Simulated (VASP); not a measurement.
# SrMn2As2: the relaxed cell at several levels, part 6 of 7

Aim: relax SrMn2As2 with several functionals and dispersion schemes, and compare the cells. The start is a computed cell from the Materials Project.

VASP 6.6.1, plane waves and PAW; the level of theory is named at each step.

Still holding for the runs below: The magnetic order is the lowest of the few collinear ones that converged above; longer or canted patterns were not tried.

So far. Step 9 (Relaxation with PBEsol): It ends at 21.17 Å³/atom, under 0.05 % from the start, with -0.07 GPa left. The conventional cell has a = 4.124 and c = 7.186 Å. The largest moment is 3.44 μB. Step 10 (Relaxation with r2SCAN): It ends at 23.28 Å³/atom, +10.0 % from the start, with -0.05 GPa left. The conventional cell has a = 4.295 and c = 7.285 Å. The largest moment is 4.17 μB.

### Step 11. Relaxation with r2SCAN + rVV10

This step: r2SCAN with rVV10, spin-polarised from an antiferromagnetic start; plane waves and PAW (Sr_sv, Mn_pv, As) (VASP 6.6.1).

LUSE_VDW switches on a nonlocal correlation term for dispersion.

Input file INCAR:

```
SYSTEM = SrMn2As2
PREC = Accurate
ENCUT = 520
EDIFF = 1E-06
NELM = 100
ISMEAR = -1
SIGMA = 0.05
LREAL = .FALSE.
ALGO = Normal
METAGGA = R2SCAN
LUSE_VDW = .TRUE.
IVDW_NL = 2
BPARAM = 11.95
CPARAM = 0.0093
LASPH = .TRUE.
NBANDS = 31
ISPIN = 2
MAGMOM = 0 3.15 -3.15 0.01 -0.01
LMAXMIX = 4
LORBIT = 11
LWAVE = .FALSE.
LCHARG = .FALSE.
KPAR = 8
IBRION = 2
NSW = 60
ISIF = 3
EDIFFG = -0.01
```

Input file POSCAR:

```
SrMn2As2
1.0
    4.0763099881      0.0000000000      0.0000000000
   -2.0381549941      3.5301880034      0.0000000000
    0.0000000000      0.0000000000      7.3514670000
Sr Mn As
1 2 2
Direct
    0.0000000000      0.0000000000      0.0000000000
    0.6666666700      0.3333333300      0.3876830000
    0.3333333300      0.6666666700      0.6123170000
    0.6666666700      0.3333333300      0.7179570000
    0.3333333300      0.6666666700      0.2820430000
```

Input file KPOINTS:

```
Automatic mesh
0
Gamma
6 6 3
0 0 0
```

The projector-augmented-wave data sets are Sr_sv, Mn_pv and As (PBE family, release 64).

On the command line:

```sh
$ mpirun -np 8 vasp_std
```

Output:

```text
[banner, memory and clock lines left out]
running    8 mpi-ranks, on    1 nodes
[...]
[... a notice as in an earlier step ...]

|                                                                             |
|               ----> ADVICE to this user running VASP <----                  |
|                                                                             |
|     You have switched on vdW-DFT.                                           |
|     This routine was written and supplied by Jiri Klimes. We recommend      |
|     that you carefully read and cite the following publications:            |
|       J. Klimes, D.R. Bowler, A. Michelides                                 |
|          J. Phys.: Cond Matt. 22 022201 (2010)                              |
|       J. Klimes, D.R. Bowler, A. Michelides                                 |
|          Phys. Rev. B. 83, 195131 (2011)                                    |
|     and references therein.                                                 |
[...]
Total rVV10 correction in eV:      1.1596459    50.6336272
Total rVV10 correction in eV:      1.1596459    50.6336272
Total rVV10 correction in eV:      1.1596459    50.6336272
Total rVV10 correction in eV:      1.1596459    50.6336272
Total rVV10 correction in eV:      1.1596459    50.6336272
   1 F= -.77314633E+02 E0= -.77310682E+02  d E =-.773146E+02  mag=    -0.0000
[... from here on, the cycles between the ionic steps are left out ...]
   2 F= -.77555325E+02 E0= -.77554839E+02  d E =-.240692E+00  mag=     0.0000
   3 F= -.77560165E+02 E0= -.77559422E+02  d E =-.245533E+00  mag=     0.0000
   4 F= -.77587529E+02 E0= -.77587008E+02  d E =-.273635E-01  mag=    -0.0000
   5 F= -.77595625E+02 E0= -.77595241E+02  d E =-.354597E-01  mag=    -0.0000
   6 F= -.77603828E+02 E0= -.77603462E+02  d E =-.820299E-02  mag=     0.0000
   7 F= -.77603904E+02 E0= -.77603540E+02  d E =-.827847E-02  mag=    -0.0000
   8 F= -.77603901E+02 E0= -.77603536E+02  d E =-.827554E-02  mag=     0.0000
   9 F= -.77604117E+02 E0= -.77603742E+02  d E =-.216655E-03  mag=    -0.0000
  10 F= -.77604181E+02 E0= -.77603801E+02  d E =-.280779E-03  mag=    -0.0000
  11 F= -.77604247E+02 E0= -.77603855E+02  d E =-.346760E-03  mag=     0.0000
[...]
reached required accuracy - stopping structural energy minimisation
```

Wall time 22 min (8 MPI ranks of AMD EPYC 7R43, shared host); peak memory 4.3 GiB.

OUTCAR, selected parts (step 11):

```text
  Total        0.0151998      0.0151998     -0.0172567     -0.0000000      0.0000000     -0.0000000
  in kB        0.2120524      0.2120524     -0.2407493     -0.0000000      0.0000000     -0.0000000
  external PRESSURE =       0.0611185 kB  Pullay stress =       0.0000000 kB

 POSITION                                       TOTAL-FORCE (eV/Angst)
 -----------------------------------------------------------------------------------
     -2.13721      3.70175     -0.00000        -0.000000      0.000000      0.000000
      2.13721      1.23392      2.78389         0.000000      0.000000      0.001886
     -0.00000      2.46783      4.47418        -0.000000     -0.000000     -0.001886
      2.13721      1.23392      5.29436         0.000000      0.000000      0.001830
     -0.00000      2.46783      1.96370        -0.000000     -0.000000     -0.001830
 -----------------------------------------------------------------------------------
    total drift:                                0.000000      0.000000      0.000000

  FREE ENERGIE OF THE ION-ELECTRON SYSTEM (eV)
  ---------------------------------------------------
  free  energy   TOTEN  =       -77.6042474506 eV

  energy  without entropy=      -77.6034627706  energy(sigma->0) =      -77.60385511

 magnetization (x)
# of ion       s       p       d       tot
------------------------------------------
    1        0.000   0.000   0.000   0.000
    2        0.052   0.062   4.036   4.150
    3       -0.052  -0.062  -4.036  -4.150
    4       -0.003   0.015  -0.006   0.005
    5        0.003  -0.015   0.006  -0.005
--------------------------------------------------
tot         -0.000   0.000   0.000  -0.000

[... 2 parts as in an earlier step ...]

[... 2 further parts left out ...]
[key lines of the parts left out:]
E-fermi :   4.7368
```

The steps of the relaxation:

```csv
step,energy less that of the first step (eV),largest force (eV/Å),pressure (GPa),volume (Å³)
1,0.0000,0.8384,6.01,105.79
2,-0.2407,0.2347,-1.47,118.39
3,-0.2455,0.3062,-0.68,116.75
4,-0.2729,0.2568,-0.33,115.90
5,-0.2810,0.2291,0.02,115.09
6,-0.2892,0.0585,0.00,114.81
7,-0.2893,0.0361,0.00,114.78
8,-0.2893,0.0405,0.01,114.79
9,-0.2895,0.0230,0.00,114.81
10,-0.2895,0.0257,0.02,114.82
11,-0.2896,0.0019,0.01,114.84
```

```csv
"conventional cell, symmetrised",before,after,change
a (Å),4.076,4.274,+4.9 %
b (Å),4.076,4.274,+4.9 %
c (Å),7.351,7.258,-1.3 %
volume (Å³/atom),21.16,22.97,+8.6 %
```

The atoms that moved most (Å, as changes of fractional coordinates times the final cell):

```csv
atom,dx,dy,dz,length
As4,0.000,0.000,0.083,0.083
As5,0.000,0.000,-0.083,0.083
Mn2,0.000,0.000,-0.030,0.030
Mn3,0.000,0.000,0.030,0.030
```

The relaxed structure:

```cif
data_structure
_symmetry_space_group_name_H-M 'P 1'
_symmetry_Int_Tables_number 1
_cell_length_a 4.2744
_cell_length_b 4.2744
_cell_length_c 7.2581
_cell_angle_alpha 90.000
_cell_angle_beta 90.000
_cell_angle_gamma 120.000
_cell_volume 114.84
loop_
_atom_site_label
_atom_site_type_symbol
_atom_site_fract_x
_atom_site_fract_y
_atom_site_fract_z
_atom_site_occupancy
Sr1 Sr 0.00000 0.00000 0.00000 1
Mn2 Mn 0.66667 0.33333 0.38356 1
Mn3 Mn 0.33333 0.66667 0.61644 1
As4 As 0.66667 0.33333 0.72945 1
As5 As 0.33333 0.66667 0.27055 1
```

It ends at 22.97 Å³/atom, +8.6 % from the start, with 0.01 GPa left. The conventional cell has a = 4.274 and c = 7.258 Å. The largest moment is 4.15 μB. Against plain r2SCAN, the dispersion term moves a by -0.5 % and c by -0.4 %.

### Step 12. Relaxation with AM05

This step: AM05, spin-polarised from an antiferromagnetic start; plane waves and PAW (Sr_sv, Mn_pv, As) (VASP 6.6.1).

AM05 is built from the electron gas and the surface model, and does well on lattice constants.

Changes to INCAR since step 11:

```diff
@@ -9,8 +9,3 @@
 ALGO = Normal
-METAGGA = R2SCAN
-LUSE_VDW = .TRUE.
-IVDW_NL = 2
-BPARAM = 11.95
-CPARAM = 0.0093
-LASPH = .TRUE.
+GGA = AM
 NBANDS = 31
@@ -18,2 +13,3 @@
 MAGMOM = 0 3.15 -3.15 0.01 -0.01
+LASPH = .TRUE.
 LMAXMIX = 4
```

POSCAR is that of step 11.

KPOINTS is that of step 11.

On the command line:

```sh
$ mpirun -np 8 vasp_std
```

Output:

```text
[... set-up lines as in an earlier step ...]
 entering main loop
       N       E                     dE             d eps       ncg     rms          rms(c)
DAV:   1     0.442207237625E+03    0.44221E+03   -0.24484E+04  2252   0.153E+03
DAV:   2    -0.321465737213E+01   -0.44542E+03   -0.42718E+03  2159   0.416E+02
DAV:   3    -0.352127388226E+02   -0.31998E+02   -0.30695E+02  2660   0.112E+02
DAV:   4    -0.363841272973E+02   -0.11714E+01   -0.11643E+01  3226   0.182E+01
[...]
DAV:  16    -0.326292396911E+02    0.17261E-05   -0.60645E-05  3052   0.558E-02    0.109E-02
DAV:  17    -0.326292411056E+02   -0.14145E-05   -0.75706E-06  2284   0.137E-02    0.701E-03
DAV:  18    -0.326292411776E+02   -0.72046E-07   -0.85949E-07  1432   0.909E-03
   1 F= -.32629241E+02 E0= -.32619415E+02  d E =-.326292E+02  mag=     0.0000
[... from here on, the cycles between the ionic steps are left out ...]
   2 F= -.32659934E+02 E0= -.32652783E+02  d E =-.306929E-01  mag=    -0.0000
   3 F= -.32660148E+02 E0= -.32652845E+02  d E =-.309072E-01  mag=    -0.0000
   4 F= -.32663668E+02 E0= -.32656869E+02  d E =-.351981E-02  mag=    -0.0000
   5 F= -.32664557E+02 E0= -.32658070E+02  d E =-.440810E-02  mag=     0.0000
   6 F= -.32664565E+02 E0= -.32658143E+02  d E =-.441684E-02  mag=     0.0000
   7 F= -.32665433E+02 E0= -.32658978E+02  d E =-.867807E-03  mag=    -0.0000
   8 F= -.32665499E+02 E0= -.32659033E+02  d E =-.933944E-03  mag=    -0.0000
[...]
reached required accuracy - stopping structural energy minimisation
```

Elapsed: 2.8 min, on 8 MPI ranks; peak memory 2.5 GiB.

Parts of OUTCAR (step 12):

```text
  Total       -0.0460062     -0.0460062      0.0174982      0.0000000      0.0000000      0.0000000
  in kB       -0.6949518     -0.6949518      0.2643205      0.0000000      0.0000000      0.0000000
  external PRESSURE =      -0.3751944 kB  Pullay stress =       0.0000000 kB

 POSITION                                       TOTAL-FORCE (eV/Angst)
 -----------------------------------------------------------------------------------
      4.12642     -0.00000     -0.00000        -0.000000     -0.000000     -0.000000
      2.06321      1.19119      2.80361        -0.000000     -0.000000     -0.006115
     -0.00000      2.38239      4.38914         0.000000      0.000000      0.006115
      2.06321      1.19119      5.18529         0.000000      0.000000      0.008260
     -0.00000      2.38239      2.00746        -0.000000     -0.000000     -0.008260
 -----------------------------------------------------------------------------------
    total drift:                               -0.000000      0.000000      0.000000

  FREE ENERGIE OF THE ION-ELECTRON SYSTEM (eV)
  ---------------------------------------------------
  free  energy   TOTEN  =       -32.6654991858 eV

  energy  without entropy=      -32.6525676837  energy(sigma->0) =      -32.65903343

 magnetization (x)
# of ion       s       p       d       tot
------------------------------------------
    1        0.000   0.000   0.000   0.000
    2        0.035   0.050   3.341   3.426
    3       -0.035  -0.050  -3.341  -3.426
    4       -0.001   0.020  -0.008   0.012
    5        0.001  -0.020   0.008  -0.012
--------------------------------------------------
tot          0.000   0.000  -0.000  -0.000

[... 2 parts as in an earlier step ...]

[... 2 further parts left out ...]
[key lines of the parts left out:]
E-fermi :   5.0050
```

It ends at 21.21 Å³/atom, +0.3 % from the start, with -0.04 GPa left. The conventional cell has a = 4.126 and c = 7.193 Å. The largest moment is 3.43 μB.

### Step 13. Relaxation with rev-vdW-DF2

This step: rev-vdW-DF2, spin-polarised from an antiferromagnetic start; plane waves and PAW (Sr_sv, Mn_pv, As) (VASP 6.6.1).

rev-vdW-DF2 revises the exchange of vdW-DF2 for solids.

Changes to INCAR since step 12:

```diff
@@ -9,3 +9,9 @@
 ALGO = Normal
-GGA = AM
+GGA = MK
+AGGAC = 0
+LUSE_VDW = .TRUE.
+PARAM1 = 0.1234
+PARAM2 = 0.711357
+ZAB_VDW = -1.8867
+LASPH = .TRUE.
 NBANDS = 31
@@ -13,3 +19,2 @@
 MAGMOM = 0 3.15 -3.15 0.01 -0.01
-LASPH = .TRUE.
 LMAXMIX = 4
```

POSCAR is that of step 12.

KPOINTS is that of step 12.

On the command line:

```sh
$ mpirun -np 8 vasp_std
```

Output:

```text
[banner, memory and clock lines left out]
running    8 mpi-ranks, on    1 nodes
[...]
[... a notice as in an earlier step ...]

 [... a notice as in an earlier step ...]

 [... a notice as in an earlier step ...]

 LDA part: xc-table for (Slater+PW92), standard interpolation
 POSCAR, INCAR and KPOINTS ok, starting setup
[...]
entering main loop
       N       E                     dE             d eps       ncg     rms          rms(c)
DAV:   1     0.453436693447E+03    0.45344E+03   -0.24553E+04  2260   0.153E+03
DAV:   2     0.768219527736E+01   -0.44575E+03   -0.42692E+03  2188   0.416E+02
DAV:   3    -0.235621245345E+02   -0.31244E+02   -0.30038E+02  2661   0.111E+02
DAV:   4    -0.246893091640E+02   -0.11272E+01   -0.11208E+01  3241   0.179E+01
[...]
DAV:  15    -0.213067720927E+02    0.16365E-05   -0.49484E-05  2484   0.604E-02    0.295E-02
DAV:  16    -0.213067672329E+02    0.48597E-05   -0.41314E-05  2676   0.456E-02    0.922E-03
DAV:  17    -0.213067665276E+02    0.70533E-06   -0.54270E-06  2284   0.124E-02
   1 F= -.21306767E+02 E0= -.21296166E+02  d E =-.213068E+02  mag=    -0.0000
[... from here on, the cycles between the ionic steps are left out ...]
   2 F= -.21352473E+02 E0= -.21345672E+02  d E =-.457062E-01  mag=     0.0000
   3 F= -.21353417E+02 E0= -.21346967E+02  d E =-.466503E-01  mag=    -0.0000
   4 F= -.21358977E+02 E0= -.21352670E+02  d E =-.556013E-02  mag=    -0.0000
   5 F= -.21360577E+02 E0= -.21354375E+02  d E =-.716015E-02  mag=    -0.0000
   6 F= -.21361945E+02 E0= -.21355759E+02  d E =-.136820E-02  mag=     0.0000
   7 F= -.21361997E+02 E0= -.21355808E+02  d E =-.141971E-02  mag=     0.0000
[...]
reached required accuracy - stopping structural energy minimisation
```

Run time: 8.8 min. Hardware: 8 MPI ranks; peak memory 4.7 GiB.

OUTCAR, selected parts (step 13):

```text
  Total        0.0211317      0.0211317      0.0174568     -0.0000000      0.0000000      0.0000000
  in kB        0.3124554      0.3124554      0.2581183     -0.0000000      0.0000000      0.0000000
  external PRESSURE =       0.2943430 kB  Pullay stress =       0.0000000 kB

 POSITION                                       TOTAL-FORCE (eV/Angst)
 -----------------------------------------------------------------------------------
      0.00000     -0.00000      0.00000         0.000000      0.000000      0.000000
      2.08162      1.20182      2.81247         0.000000     -0.000000      0.006338
     -0.00000      2.40365      4.40630        -0.000000      0.000000     -0.006338
      2.08162      1.20182      5.22167        -0.000000      0.000000     -0.005534
     -0.00000      2.40365      1.99710         0.000000     -0.000000      0.005534
 -----------------------------------------------------------------------------------
    total drift:                                0.000000      0.000000     -0.000000

  FREE ENERGIE OF THE ION-ELECTRON SYSTEM (eV)
  ---------------------------------------------------
  free  energy   TOTEN  =       -21.3619966920 eV

  energy  without entropy=      -21.3496202728  energy(sigma->0) =      -21.35580848

 magnetization (x)
# of ion       s       p       d       tot
------------------------------------------
    1        0.000   0.000   0.000   0.000
    2        0.038   0.050   3.394   3.483
    3       -0.038  -0.050  -3.394  -3.483
    4       -0.002   0.021  -0.007   0.012
    5        0.002  -0.021   0.007  -0.012
--------------------------------------------------
tot         -0.000   0.000  -0.000  -0.000

[... 2 parts as in an earlier step ...]

[... 2 further parts left out ...]
[key lines of the parts left out:]
E-fermi :   4.8446
```

It ends at 21.67 Å³/atom, +2.4 % from the start, with 0.03 GPa left. The conventional cell has a = 4.163 and c = 7.219 Å. The largest moment is 3.48 μB.

(Part 6 of 7 ends here.)

[Lines on the potential files, build, host, timing and source positions are cut from VASP's logs without a mark.]

[Logs are printed without paths, hosts, clocks, repeated set-up lines and the standing remarks that a program may print on its own settings, such as how far it seeks lower states.]

[Hosts, paths, dates, database ids (printed as entryN), source tags and the programs' standing remarks are cut or masked in the printed files.]

[A measured line is paired with the nearest computed mode of its activity, which favours agreement.]

[In band tables of VASP the shares of atoms and orbitals are scaled to a sum of 1 inside the atoms' spheres.]
